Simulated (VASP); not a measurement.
# CeCoSi (P4/nmm) in VASP: electric field gradients with PBEsol+U

Aim: the electric field gradients of CeCoSi with PBEsol+U.

Everything below comes from runs of VASP 6.6.1. Logs are shortened: lines on timing, memory, paths and dates and some standing lists are left out, and cuts for length are marked.

## (1) Starting point

Symmetry: P4/nmm, No. 129, tetragonal system. The conventional cell has a = 4.024 Å, b = 4.024 Å, c = 6.843 Å, α = 90.00°, β = 90.00°, γ = 90.00°. Ce (site symmetry 4mm) has 4 Co at 2.96 Å and 5 Si at 3.02 to 3.33 Å as nearest neighbours. Around Co (site symmetry -4m2) lie 4 Si at 2.32 Å. Around Si (site symmetry 4mm) lie 4 Co at 2.32 Å.

The cell is a database's computed one.

## (2) Electric field gradients, PBEsol+U, collinear spin, ferromagnetic start

Input file INCAR:

```
SYSTEM = CeCoSi
PREC = Accurate ; ENCUT = 600
EDIFF = 1E-7 ; ISMEAR = -1
SIGMA = 0.05 ; LREAL = .False.
LASPH = .True. ; NELM = 100
ALGO = Normal ; ISIF = 2
LWAVE = .False. ; LCHARG = .False.
ISPIN = 2 ; MAGMOM = 1 1 1.5 1.5 0 0
LORBIT = 11 ; LMAXMIX = 6
LDAU = .True. ; LDAUTYPE = 2
LDAUL = 3 -1 -1 ; LDAUU = 5 0 0
LDAUJ = 0 0 0 ; LDAUPRINT = 1
GGA = PS ; LEFG = .True.
```

Input file KPOINTS:

```
regular mesh
0
Gamma
  8 8 5
  0 0 0
```

Input file POSCAR:

```
CeCoSi
1.0
    4.0243324000      0.0000000000      0.0000000000
    0.0000000000      4.0243324000      0.0000000000
    0.0000000000      0.0000000000      6.8434315300
Ce Co Si
2 2 2
Direct
    0.0000000000      0.5000000000      0.3167680400
    0.5000000000      0.0000000000      0.6832319600
    0.0000000000      0.0000000000      0.0000000000
    0.5000000000      0.5000000000      0.0000000000
    0.0000000000      0.5000000000      0.8306346900
    0.5000000000      0.0000000000      0.1693653100
```

Potentials or basis: VASP PAW PBE potentials, release 64 (Ce, Co_sv, Si).

Started as:

```
cat potpaw_PBE.64/Ce/POTCAR potpaw_PBE.64/Co_sv/POTCAR potpaw_PBE.64/Si/POTCAR > POTCAR
mpirun -np 1 vasp_std > vasp.out
```

OUTCAR:

```text
SYSTEM = CeCoSi
   PREC = Accurate
   ENCUT = 600
   EDIFF = 1E-7
   ISMEAR = -1
   LREAL = .False.
   LASPH = .True.
   NELM = 100
   ISIF = 2
   ISPIN = 2
   LORBIT = 11
   GGA = PS

 ion  position               nearest neighbor table
   1  0.000  0.500  0.317-   6 3.02   6 3.02   6 3.02   6 3.02
   2  0.500  0.000  0.683-   5 3.02   5 3.02   5 3.02   5 3.02
   3  0.000  0.000  0.000-   5 2.32   6 2.32   5 2.32   6 2.32
   4  0.500  0.500  0.000-   5 2.32   6 2.32   6 2.32   5 2.32
   5  0.000  0.500  0.831-   3 2.32   4 2.32   3 2.32   4 2.32   2 3.02   2 3.02   2 3.02   2 3.02

   6  0.500  0.000  0.169-   3 2.32   4 2.32   4 2.32   3 2.32   1 3.02   1 3.02   1 3.02   1 3.02

  LATTYP: Found a simple tetragonal cell.
 ALAT       =     4.0243324000
 C/A-ratio  =     1.7005134889

  Lattice vectors:

 A1 = (   4.0243324000,   0.0000000000,   0.0000000000)
 A2 = (   0.0000000000,   4.0243324000,   0.0000000000)
 A3 = (   0.0000000000,   0.0000000000,   6.8434315300)

Analysis of symmetry for initial positions (statically):
=====================================================================
 Subroutine PRICEL returns:
 Original cell was already a primitive cell.

 Routine SETGRP: Setting up the symmetry group for a
 simple tetragonal supercell.

 Subroutine GETGRP returns: Found 16 space group operations
 (whereof  8 operations were pure point group operations)
 out of a pool of 16 trial point group operations.

The static configuration has the point symmetry D_2d.
 The point group associated with its full space group is D_4h.

Analysis of symmetry for dynamics (positions and initial velocities):
=====================================================================
 Subroutine PRICEL returns:
 Original cell was already a primitive cell.

 Routine SETGRP: Setting up the symmetry group for a
 simple tetragonal supercell.

 Subroutine GETGRP returns: Found 16 space group operations
 (whereof  8 operations were pure point group operations)
 out of a pool of 16 trial point group operations.

The dynamic configuration has the point symmetry D_2d.
 The point group associated with its full space group is D_4h.

[... 2440 lines left out ...]
  external PRESSURE =     -54.7898654 kB  Pullay stress =       0.0000000 kB

 VOLUME and BASIS-vectors are now :
 -----------------------------------------------------------------------------
  energy-cutoff  :      600.00
  volume of cell :      110.83
      direct lattice vectors                 reciprocal lattice vectors
     4.024332400  0.000000000  0.000000000     0.248488420  0.000000000  0.000000000
     0.000000000  4.024332400  0.000000000     0.000000000  0.248488420  0.000000000
     0.000000000  0.000000000  6.843431530     0.000000000  0.000000000  0.146125521

 POSITION                                       TOTAL-FORCE (eV/Angst)
 -----------------------------------------------------------------------------------
      0.00000      2.01217      2.16778        -0.000000      0.000000      0.098519
      2.01217      0.00000      4.67565         0.000000      0.000000     -0.098519
      0.00000      0.00000      0.00000        -0.000000      0.000000      0.000000
      2.01217      2.01217      0.00000        -0.000000     -0.000000      0.000000
      0.00000      2.01217      5.68439        -0.000000      0.000000     -0.350797
      2.01217      0.00000      1.15904         0.000000      0.000000      0.350797
 -----------------------------------------------------------------------------------
    total drift:                                0.000000     -0.000000     -0.000000

  FREE ENERGIE OF THE ION-ELECTRON SYSTEM (eV)
  ---------------------------------------------------
  free  energy   TOTEN  =       -40.4470753568 eV

  energy  without entropy=      -40.3344784221  energy(sigma->0) =      -40.39077689

 Electric field gradients (V/A^2)
---------------------------------------------------------------------
 ion       V_xx      V_yy      V_zz      V_xy      V_xz      V_yz
---------------------------------------------------------------------
   1      -5.262    -5.262    10.524     0.000     0.000    -0.000
   2      -5.262    -5.262    10.524     0.000     0.000    -0.000
   3      14.610    14.610   -29.219     0.000     0.000     0.000
   4      14.610    14.610   -29.219     0.000     0.000     0.000
   5      -4.659    -4.659     9.318     0.000     0.000     0.000
   6      -4.659    -4.659     9.318     0.000    -0.000     0.000
---------------------------------------------------------------------

 Electric field gradients after diagonalization (V/A^2)
 (convention: |V_zz| > |V_xx| > |V_yy|)
----------------------------------------------------------------------
 ion       V_xx      V_yy      V_zz     asymmetry (V_yy - V_xx)/ V_zz
----------------------------------------------------------------------
   1      -5.262    -5.262    10.524       0.000
   2      -5.262    -5.262    10.524       0.000
   3      14.610    14.610   -29.219       0.000
   4      14.610    14.610   -29.219       0.000
   5      -4.659    -4.659     9.318       0.000
   6      -4.659    -4.659     9.318       0.000
----------------------------------------------------------------------

           NMR quadrupolar parameters

 Cq : quadrupolar parameter    Cq=e*Q*V_zz/h
 eta: asymmetry parameters     (V_yy - V_xx)/ V_zz
 Q  : nuclear electric quadrupole moment in mb (millibarn)
----------------------------------------------------------------------
 ion       Cq(MHz)       eta       Q (mb)
----------------------------------------------------------------------
   1       0.025       0.000       1.000
   2       0.025       0.000       1.000
   3      -0.071       0.000       1.000
   4      -0.071       0.000       1.000
   5       0.023       0.000       1.000
   6       0.023       0.000       1.000
----------------------------------------------------------------------

 total charge

# of ion       s       p       d       f       tot
--------------------------------------------------
    1        2.025   5.681   1.151   0.667   9.524
    2        2.025   5.681   1.151   0.667   9.524
    3        2.236   6.122   6.806   0.000  15.164
    4        2.236   6.122   6.806   0.000  15.164
    5        0.763   0.911   0.000   0.000   1.674
    6        0.763   0.911   0.000   0.000   1.674
--------------------------------------------------
tot         10.048  25.427  15.913   1.333  52.722

 magnetization (x)

# of ion       s       p       d       f       tot
--------------------------------------------------
    1       -0.003  -0.008  -0.075  -0.142  -0.228
    2       -0.003  -0.008  -0.075  -0.142  -0.228
    3        0.001   0.000   0.024   0.000   0.026
    4        0.001   0.000   0.024   0.000   0.026
    5        0.001   0.001   0.000   0.000   0.002
    6        0.001   0.001   0.000   0.000   0.002
--------------------------------------------------
tot         -0.002  -0.014  -0.101  -0.284  -0.401
```

OSZICAR:

```text
N       E                     dE             d eps       ncg     rms          rms(c)
DAV:   1     0.117818307973E+04    0.11782E+04   -0.31310E+04  8320   0.284E+03
DAV:   2     0.249006752030E+03   -0.92918E+03   -0.86616E+03  8766   0.726E+02
DAV:   3    -0.992547897283E+01   -0.25893E+03   -0.24997E+03 12804   0.378E+02
DAV:   4    -0.441121497508E+02   -0.34187E+02   -0.32389E+02 12786   0.122E+02
[... 13 lines left out ...]
DAV:  63    -0.404470759162E+02    0.72090E-07   -0.14195E-06  8976   0.770E-03    0.734E-03
DAV:  64    -0.404470755446E+02    0.37165E-06   -0.77924E-07  7352   0.591E-03    0.532E-03
DAV:  65    -0.404470753335E+02    0.21110E-06   -0.10120E-06  7304   0.577E-03    0.377E-03
DAV:  66    -0.404470753568E+02   -0.23358E-07   -0.15507E-07  6040   0.463E-03
   1 F= -.40447075E+02 E0= -.40390777E+02  d E =-.112597E+00  mag=    -0.7000
```

Run time: 26 min. Hardware: 1 thread of Intel Xeon Platinum 8488C (Sapphire Rapids), shared host; peak memory 0.6 GiB.

Results:

- Free energy: -40.4471 eV
- Pressure: -5.5 GPa
- Largest force: 0.351 eV/Å
- Band gap on the k mesh: none (metal or under the smearing width)
- Net moment: -0.70 μB per cell
- Site moments: Ce -0.23; Co +0.03; Si +0.00 μB
- Valence electrons inside the program's atomic spheres: Ce 9.52; Co 15.16; Si 1.67

Forces on the atoms (eV/Å):
```
Ce   0.000  0.000  0.099
Ce   0.000  0.000 -0.099
Co   0.000  0.000  0.000
Co   0.000  0.000  0.000
Si   0.000  0.000 -0.351
Si   0.000  0.000  0.351
```

Stress tensor (GPa, compression positive):
```
-6.17  0.00  0.00
 0.00 -6.17  0.00
 0.00  0.00 -4.10
```

Levels at points of the mesh, in eV from the Fermi level:
Spin up:
| k point | band 30 | band 31 | band 32 | band 33 | band 34 | band 35 |
| --- | --- | --- | --- | --- | --- | --- |
| (0.00, 0.00, 0.00) | -0.75 | -0.50 | -0.39 | -0.24 | -0.05 | 0.48 |
| (0.50, 0.00, 0.00) | -1.46 | -1.02 | -1.02 | 0.26 | 0.26 | 0.27 |
| (0.50, 0.50, 0.00) | -1.31 | -0.96 | -0.96 | -0.08 | -0.08 | 0.42 |
Spin down:
```csv
k point,band 31,band 32,band 33,band 34,band 35,band 36,band 37,band 38
"(0.00, 0.00, 0.00)",-0.50,-0.34,-0.25,-0.16,0.06,0.06,0.39,0.39
"(0.50, 0.00, 0.00)",-1.12,-1.12,0.08,0.08,0.22,0.22,0.60,0.60
"(0.50, 0.50, 0.00)",-0.98,-0.98,-0.15,-0.15,0.14,0.14,0.34,0.34
```

Electric field gradients, principal values (V/Å²):
```
atom     Vxx     Vyy      Vzz
1 Ce  -5.262  -5.262   10.524
2 Ce  -5.262  -5.262   10.524
3 Co  14.610  14.610  -29.219
4 Co  14.610  14.610  -29.219
5 Si  -4.659  -4.659    9.318
6 Si  -4.659  -4.659    9.318
```

Eigenvalues of the final occupation matrices:
| site | spin | trace | eigenvalues |
| --- | --- | --- | --- |
| site 1 f | 1 | 0.26 | 0.01 0.01 0.01 0.02 0.02 0.02 0.15 |
| site 1 f | 2 | 0.41 | 0.01 0.02 0.02 0.03 0.10 0.11 0.11 |
| site 2 f | 1 | 0.26 | 0.01 0.01 0.01 0.02 0.02 0.02 0.15 |
| site 2 f | 2 | 0.41 | 0.01 0.02 0.02 0.03 0.10 0.11 0.11 |

Caveat: the magnetic or orbital state may not be the lowest; the PAW data sets were made with another functional, which shifts forces and pressure a little; spin-orbit coupling is left out, which moves the levels of the heavy elements.
